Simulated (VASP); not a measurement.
# ZrAu (Pmm2) in VASP: single point with PBEsol

Aim: the single point of ZrAu with PBEsol.

Program: VASP 6.6.1. These are calculated values, not measurements. Logs are shortened: lines on timing, memory, paths and dates and some standing lists are left out, and cuts for length are marked.

### 1 The cell of the first run

Symmetry: Pmm2, No. 25, orthorhombic system. The conventional cell has a = 3.166 Å, b = 3.918 Å, c = 3.166 Å, α = 90.00°, β = 90.00°, γ = 90.00°. Zr (site symmetry mm2) has 8 Au at 2.86 to 3.10 Å and 6 Zr at 3.17 to 3.92 Å within 4.0 Å. Au (site symmetry mm2) has 8 Zr at 2.86 to 3.10 Å and 6 Au at 3.17 to 3.92 Å within 4.0 Å.

### 2 Single point, PBEsol (one atom moved)

Input file INCAR:

```
  ALGO = Normal
  EDIFF = 1E-6
  ENCUT = 500
  GGA = PS
  GGA_COMPAT = F
  ISIF = 2
  ISMEAR = 0
  LASPH = T
  LCHARG = T
  LELF = T
  LREAL = F
  LVHAR = T
  LWAVE = F
  NBANDS = 18
  NELM = 120
  PREC = Accurate
  SIGMA = 0.1
```

Input file KPOINTS:

```
k-points
0
Gamma
  12 12 10
```

Input file POSCAR:

```
ZrAu
1.0
    3.1656557200      0.0000000000      0.0000000000
    0.0000000000      3.1656557200      0.0000000000
    0.0000000000      0.0000000000      3.9175442800
Zr Au
1 1
Direct
    0.0000000000      0.0000000000      0.0000000000
    0.5000000000      0.5710753221      0.5000000000
```

Potentials or basis: VASP PAW PBE potentials, release 64 (Zr_sv, Au).

Command:

```console
$ cat potpaw_PBE.64/Zr_sv/POTCAR potpaw_PBE.64/Au/POTCAR > POTCAR
$ mpirun -np 1 vasp_std > vasp.out
```

OUTCAR:

```text
EDIFF = 1E-6
   ENCUT = 500
   GGA = PS
   ISIF = 2
   ISMEAR = 0
   LASPH = T
   LREAL = F
   NELM = 120
   PREC = Accurate

 ion  position               nearest neighbor table
   1  0.000  0.000  0.000-   2 2.86   2 2.86   2 2.86   2 2.86   2 3.10   2 3.10   2 3.10   2 3.10

   2  0.500  0.571  0.500-   1 2.86   1 2.86   1 2.86   1 2.86   1 3.10   1 3.10   1 3.10   1 3.10

  LATTYP: Found a simple tetragonal cell.
 ALAT       =     3.1656557200
 C/A-ratio  =     1.2375143182

  Lattice vectors:

 A1 = (   3.1656557200,   0.0000000000,   0.0000000000)
 A2 = (   0.0000000000,   3.1656557200,   0.0000000000)
 A3 = (   0.0000000000,   0.0000000000,   3.9175442800)

Analysis of symmetry for initial positions (statically):
=====================================================================
 Subroutine PRICEL returns:
 Original cell was already a primitive cell.

 Routine SETGRP: Setting up the symmetry group for a
 simple tetragonal supercell.

 Subroutine GETGRP returns: Found  4 space group operations
 (whereof  4 operations were pure point group operations)
 out of a pool of 16 trial point group operations.

The static configuration has the point symmetry C_2v.

Analysis of symmetry for dynamics (positions and initial velocities):
=====================================================================
 Subroutine PRICEL returns:
 Original cell was already a primitive cell.

 Routine SETGRP: Setting up the symmetry group for a
 simple tetragonal supercell.

 Subroutine GETGRP returns: Found  4 space group operations
 (whereof  4 operations were pure point group operations)
 out of a pool of 16 trial point group operations.

The dynamic configuration has the point symmetry C_2v.

 Subroutine INISYM returns: Found  4 space group operations
 (whereof  4 operations are pure point group operations),
 and found     1 'primitive' translations

----------------------------------------------------------------------------------------

                                     Primitive cell

  volume of cell :      39.2592

  direct lattice vectors                    reciprocal lattice vectors
     3.165655720  0.000000000  0.000000000     0.315890321  0.000000000  0.000000000
     0.000000000  3.165655720  0.000000000     0.000000000  0.315890321  0.000000000
     0.000000000  0.000000000  3.917544280     0.000000000  0.000000000  0.255261952

  length of vectors
     3.165655720  3.165655720  3.917544280     0.315890321  0.315890321  0.255261952

  position of ions in fractional coordinates (direct lattice)
     0.000000000  0.000000000  0.000000000
     0.500000000  0.571075322  0.500000000

  ion indices of the primitive-cell ions
   primitive index   ion index
                 1           1
                 2           2

----------------------------------------------------------------------------------------

 KPOINTS: k-points

Automatic generation of k-mesh.
 Grid dimensions read from file:
 generate k-points for:   12   12   10

 Generating k-lattice:

  Cartesian coordinates                     Fractional coordinates (reciprocal lattice)
     0.026324193  0.000000000  0.000000000     0.083333333  0.000000000  0.000000000
     0.000000000  0.026324193  0.000000000     0.000000000  0.083333333  0.000000000
     0.000000000  0.000000000  0.025526195     0.000000000  0.000000000  0.100000000

  Length of vectors
     0.026324193  0.026324193  0.025526195

  Shift w.r.t. Gamma in fractional coordinates (k-lattice)
     0.000000000  0.000000000  0.000000000

 Subroutine IBZKPT returns following result:
 ===========================================

 Found    294 irreducible k-points:

 Following reciprocal coordinates:
            Coordinates               Weight
  0.000000  0.000000  0.000000      1.000000
  0.083333  0.000000  0.000000      2.000000
  0.000000  0.083333  0.000000      2.000000
  0.166667  0.000000  0.000000      2.000000
  0.000000  0.166667  0.000000      2.000000
  0.250000  0.000000  0.000000      2.000000
[... 16 lines left out ...]
  0.500000  0.083333  0.000000      2.000000
 -0.083333  0.500000  0.000000      2.000000
 [... further k-points ...]
   k-points           NKPTS =    294   k-points in BZ     NKDIM =    294   number of bands    NBANDS=     18
   number of dos      NEDOS =    301   number of ions     NIONS =      2
   total plane-waves  NPLWV =  17280
   dimension x,y,z NGX =    24 NGY =   24 NGZ =   30
   dimension x,y,z NGXF=    48 NGYF=   48 NGZF=   60
   ions per type =               1   1
   NGX,Y,Z   is equivalent  to a cutoff of  12.60, 12.60, 12.73 a.u.
   NGXF,Y,Z  is equivalent  to a cutoff of  25.21, 25.21, 25.46 a.u.
 SYSTEM =  unknown system
   PREC   = accura    normal or accurate (medium, high low for compatibility)
   ISTART =      0    job   : 0-new  1-cont  2-samecut
   ICHARG =      2    charge: 1-file 2-atom 10-const
   ISPIN  =      1    spin polarized calculation?
   LNONCOLLINEAR =      F non collinear calculations
   LSORBIT =      F    spin-orbit coupling
   LASPH  =      T    aspherical Exc in radial PAW
   ENCUT  =  500.0 eV  36.75 Ry    6.06 a.u.   5.77  5.77  7.14*2*pi/ulx,y,z
   NELM   =    120;   NELMIN=  2; NELMDL= -5     # of ELM steps
   EDIFF  = 0.1E-05   stopping-criterion for ELM
   LREAL  =      F    real-space projection
   EDIFFG = 0.1E-04   stopping-criterion for IOM
   NSW    =      0    number of steps for IOM
   IBRION =     -1    ionic relax: 0-MD 1-quasi-New 2-CG
   NFREE  =      0    steps in history (QN), initial steepest desc. (CG)
   ISIF   =      2    stress and relaxation
   ISYM   =      2    0-nonsym 1-usesym 2-fastsym
   POTIM  = 0.5000    time-step for ionic-motion
   TEBEG  =    0.0;   TEEND  =   0.0 temperature during run
   PSTRESS=    0.0 pullay stress
   NELECT =      23.0000    total number of electrons
   NUPDOWN=      -1.0000    fix difference up-down
   EMIN   =  10.00;   EMAX   =-10.00  energy-range for DOS
   EFERMI =   0.00;   METHOD = LEGACY
   ISMEAR =     0;   SIGMA  =   0.10  broadening in eV -4-tet -1-fermi 0-gaus
   EFERMI_NEDOS =   21; number of points for ismear=-14 and -15
   IALGO  =     38    algorithm
   IMIX   =      4    mixing-type and parameters
     AMIX     =   0.40;   BMIX     =  1.00
     AMIX_MAG =   1.60;   BMIX_MAG =  1.00
  volume/ion in A,a.u.               =      19.63       132.47
  Fermi-wavevector in a.u.,A,eV,Ry     =   1.369842  2.588625 25.530870  1.876466
  Thomas-Fermi vector in A             =   2.495681
   LORBIT       =      0    0 simple, 1 ext, 2 COOP (PROOUT), +10 PAW based schemes
   GGA     = PS    functional components
   LHFCALC =     F    Hartree Fock is set to
   AEXX    =    0.0000 exact exchange contribution
   IVDW    =     0    specifies the selected vdW correction
   LEPSILON=     F    determine dielectric tensor
   LRPA    =     F    only Hartree local field effects (RPA)
 non-spin polarized calculation
 Gauss-broadening in eV      SIGMA  =   0.10
  energy-cutoff  :      500.00
  volume of cell :       39.26
 maximum number of plane-waves:      1032
   NGX = 11   NGY = 11   NGZ = 15

 number of electron      23.0000001 magnetization

 Free energy of the ion-electron system (eV)
  ---------------------------------------------------
  ext. energy  EPLUGINS =         0.00000000
  ---------------------------------------------------
  free energy    TOTEN  =       -13.98721724 eV

  energy without entropy =      -13.97510300  energy(sigma->0) =      -13.98116012

 E-fermi :   9.6241     XC(G=0): -12.0572

 val. band max:        9.6205315638   @ k =   0.5000   0.0000   0.4000
 cond. band min:       9.6248671310   @ k =   0.0000   0.2500   0.5000
 fundamental gap:      0.0043355672
 Fermi energy:         9.6240784246

 k-point     1 :       0.0000    0.0000    0.0000
  band No.  band energies     occupation
      1     -39.3907      2.00000
      2     -17.5034      2.00000
      3     -17.1290      2.00000
      4     -17.1135      2.00000
      5       1.4026      2.00000
      6       3.4233      2.00000
[... 10 lines left out ...]
     17      17.8072      0.00000
     18      18.2085      0.00000

 k-point     2 :       0.0833    0.0000    0.0000
  band No.  band energies     occupation
      1     -39.3870      2.00000
      2     -17.4999      2.00000
      3     -17.1714      2.00000
      4     -17.1101      2.00000
      5       1.5471      2.00000
      6       3.5098      2.00000
[... 10 lines left out ...]
     17      17.0127      0.00000
     18      18.5689      0.00000

 k-point     3 :       0.0000    0.0833    0.0000
  band No.  band energies     occupation
      1     -39.3870      2.00000
      2     -17.4998      2.00000
      3     -17.1556      2.00000
      4     -17.1257      2.00000
      5       1.5448      2.00000
      6       3.4679      2.00000
[... 10 lines left out ...]
     17      17.3271      0.00000
     18      18.2456      0.00000

 k-point     4 :       0.1667    0.0000    0.0000
  band No.  band energies     occupation
      1     -39.3768      2.00000
      2     -17.4903      2.00000
      3     -17.2857      2.00000
      4     -17.1006      2.00000
      5       1.9626      2.00000
      6       3.6801      2.00000
[... 10 lines left out ...]
     17      15.8908      0.00000
     18      19.4398      0.00000

 k-point     5 :       0.0000    0.1667    0.0000
  band No.  band energies     occupation
      1     -39.3769      2.00000
      2     -17.4899      2.00000
      3     -17.2689      2.00000
      4     -17.1166      2.00000
      5       1.9526      2.00000
      6       3.5910      2.00000
[... 10 lines left out ...]
     17      15.8665      0.00000
     18      19.3032      0.00000

 k-point     6 :       0.2500    0.0000    0.0000
  band No.  band energies     occupation
      1     -39.3627      2.00000
      2     -17.4772      2.00000
      3     -17.4383      2.00000
      4     -17.0878      2.00000
      5       2.5837      2.00000
      6       3.8576      2.00000
[... 10 lines left out ...]
     17      17.3669      0.00000
     18      20.2947      0.00000

 k-point     7 :       0.0000    0.2500    0.0000
  band No.  band energies     occupation
      1     -39.3629      2.00000
      2     -17.4763      2.00000
      3     -17.4203      2.00000
      4     -17.1042      2.00000
      5       2.5578      2.00000
      6       3.7798      2.00000
[... 10 lines left out ...]
     17      17.1626      0.00000
     18      20.6168      0.00000

 k-point     8 :       0.3333    0.0000    0.0000
  band No.  band energies     occupation
      1     -39.3486      2.00000
      2     -17.5872      2.00000
      3     -17.4640      2.00000
      4     -17.0748      2.00000
      5       3.2441      2.00000
      6       4.0806      2.00000
[... 10 lines left out ...]
     17      18.9030      0.00000
     18      20.0147      0.00000
[... 229 lines left out ...]
     17      18.9913      0.00000
     18      19.7809      0.00000

 k-point    20 :      -0.0833    0.3333    0.0000
  band No.  band energies     occupation
      1     -39.3454      2.00000
      2     -17.5623      2.00000
      3     -17.4583      2.00000
      4     -17.1315      2.00000
      5       3.3081      2.00000
      6       4.0531      2.00000
[... 10 lines left out ...]
     17      18.7920      0.00000
     18      19.7938      0.00000

 k-point    21 :       0.4167    0.0833    0.0000
  band No.  band energies     occupation
      1     -39.3348      2.00000
      2     -17.6878      2.00000
      3     -17.4497      2.00000
      4     -17.1042      2.00000
      5       3.7882      2.00000
      6       4.2903      2.00000
[... 10 lines left out ...]
     17      19.4333      0.00000
     18      20.5018      0.00000

 k-point    22 :      -0.0833    0.4167    0.0000
  band No.  band energies     occupation
      1     -39.3351      2.00000
      2     -17.6677      2.00000
      3     -17.4481      2.00000
      4     -17.1218      2.00000
      5       3.7254      2.00000
      6       4.2553      2.00000
[... 10 lines left out ...]
     17      19.3065      0.00000
     18      20.2317      0.00000

 k-point    23 :       0.5000    0.0833    0.0000
  band No.  band energies     occupation
      1     -39.3310      2.00000
      2     -17.7263      2.00000
      3     -17.4461      2.00000
      4     -17.1005      2.00000
      5       3.9242      2.00000
      6       4.3775      2.00000
[... 10 lines left out ...]
     17      19.0989      0.00000
     18      21.8337      0.00000

 k-point    24 :      -0.0833    0.5000    0.0000
  band No.  band energies     occupation
      1     -39.3314      2.00000
      2     -17.7059      2.00000
      3     -17.4444      2.00000
      4     -17.1182      2.00000
      5       3.8556      2.00000
      6       4.3466      2.00000
[... 10 lines left out ...]
     17      18.9240      0.00000
     18      21.1603      0.00000

 [... further k-points ...]

------------------------ aborting loop because EDIFF is reached ----------------------------------------

  FORCE on cell =-STRESS in cart. coord.  units (eV):
  Direction    XX          YY          ZZ          XY          YZ          ZX
  --------------------------------------------------------------------------------------
  -------------------------------------------------------------------------------------
  Total       -0.7642519     -0.8018486     -0.2079018      0.0000000      0.0000000      0.0000000
  in kB      -31.1893147    -32.7236474     -8.4845257      0.0000000      0.0000000      0.0000000
  external PRESSURE =     -24.1324960 kB  Pullay stress =       0.0000000 kB

 VOLUME and BASIS-vectors are now :
 -----------------------------------------------------------------------------
  energy-cutoff  :      500.00
  volume of cell :       39.26
      direct lattice vectors                 reciprocal lattice vectors
     3.165655720  0.000000000  0.000000000     0.315890321  0.000000000  0.000000000
     0.000000000  3.165655720  0.000000000     0.000000000  0.315890321  0.000000000
     0.000000000  0.000000000  3.917544280     0.000000000  0.000000000  0.255261952

 POSITION                                       TOTAL-FORCE (eV/Angst)
 -----------------------------------------------------------------------------------
      0.00000      0.00000      0.00000         0.000000      0.668535      0.000000
      1.58283      1.80783      1.95877         0.000000     -0.668535      0.000000
 -----------------------------------------------------------------------------------
    total drift:                                0.000000      0.000194     -0.000000

  FREE ENERGIE OF THE ION-ELECTRON SYSTEM (eV)
  ---------------------------------------------------
  free  energy   TOTEN  =       -13.9872172406 eV

  energy  without entropy=      -13.9751029990  energy(sigma->0) =      -13.98116012
```

It took 2.8 min on 1 thread of Intel Xeon 8259CL, shared host; peak memory 0.32 GiB.

What came out:

```
Free energy            : -13.9872 eV
Pressure               : -2.4 GPa
Largest force          : 0.669 eV/Å
Band gap on the k mesh : zero (an odd number of electrons rules out a gap without spin polarisation)
```

Forces in eV/Å, atoms in the order of the input:
```
Zr   0.000  0.669  0.000
Au   0.000 -0.669  0.000
```

Caveat: the cell differs from its parent crystal (one atom moved); the PAW data sets were made with another functional, which shifts forces and pressure a little; spin-orbit coupling is left out, which moves the levels of the heavy elements.
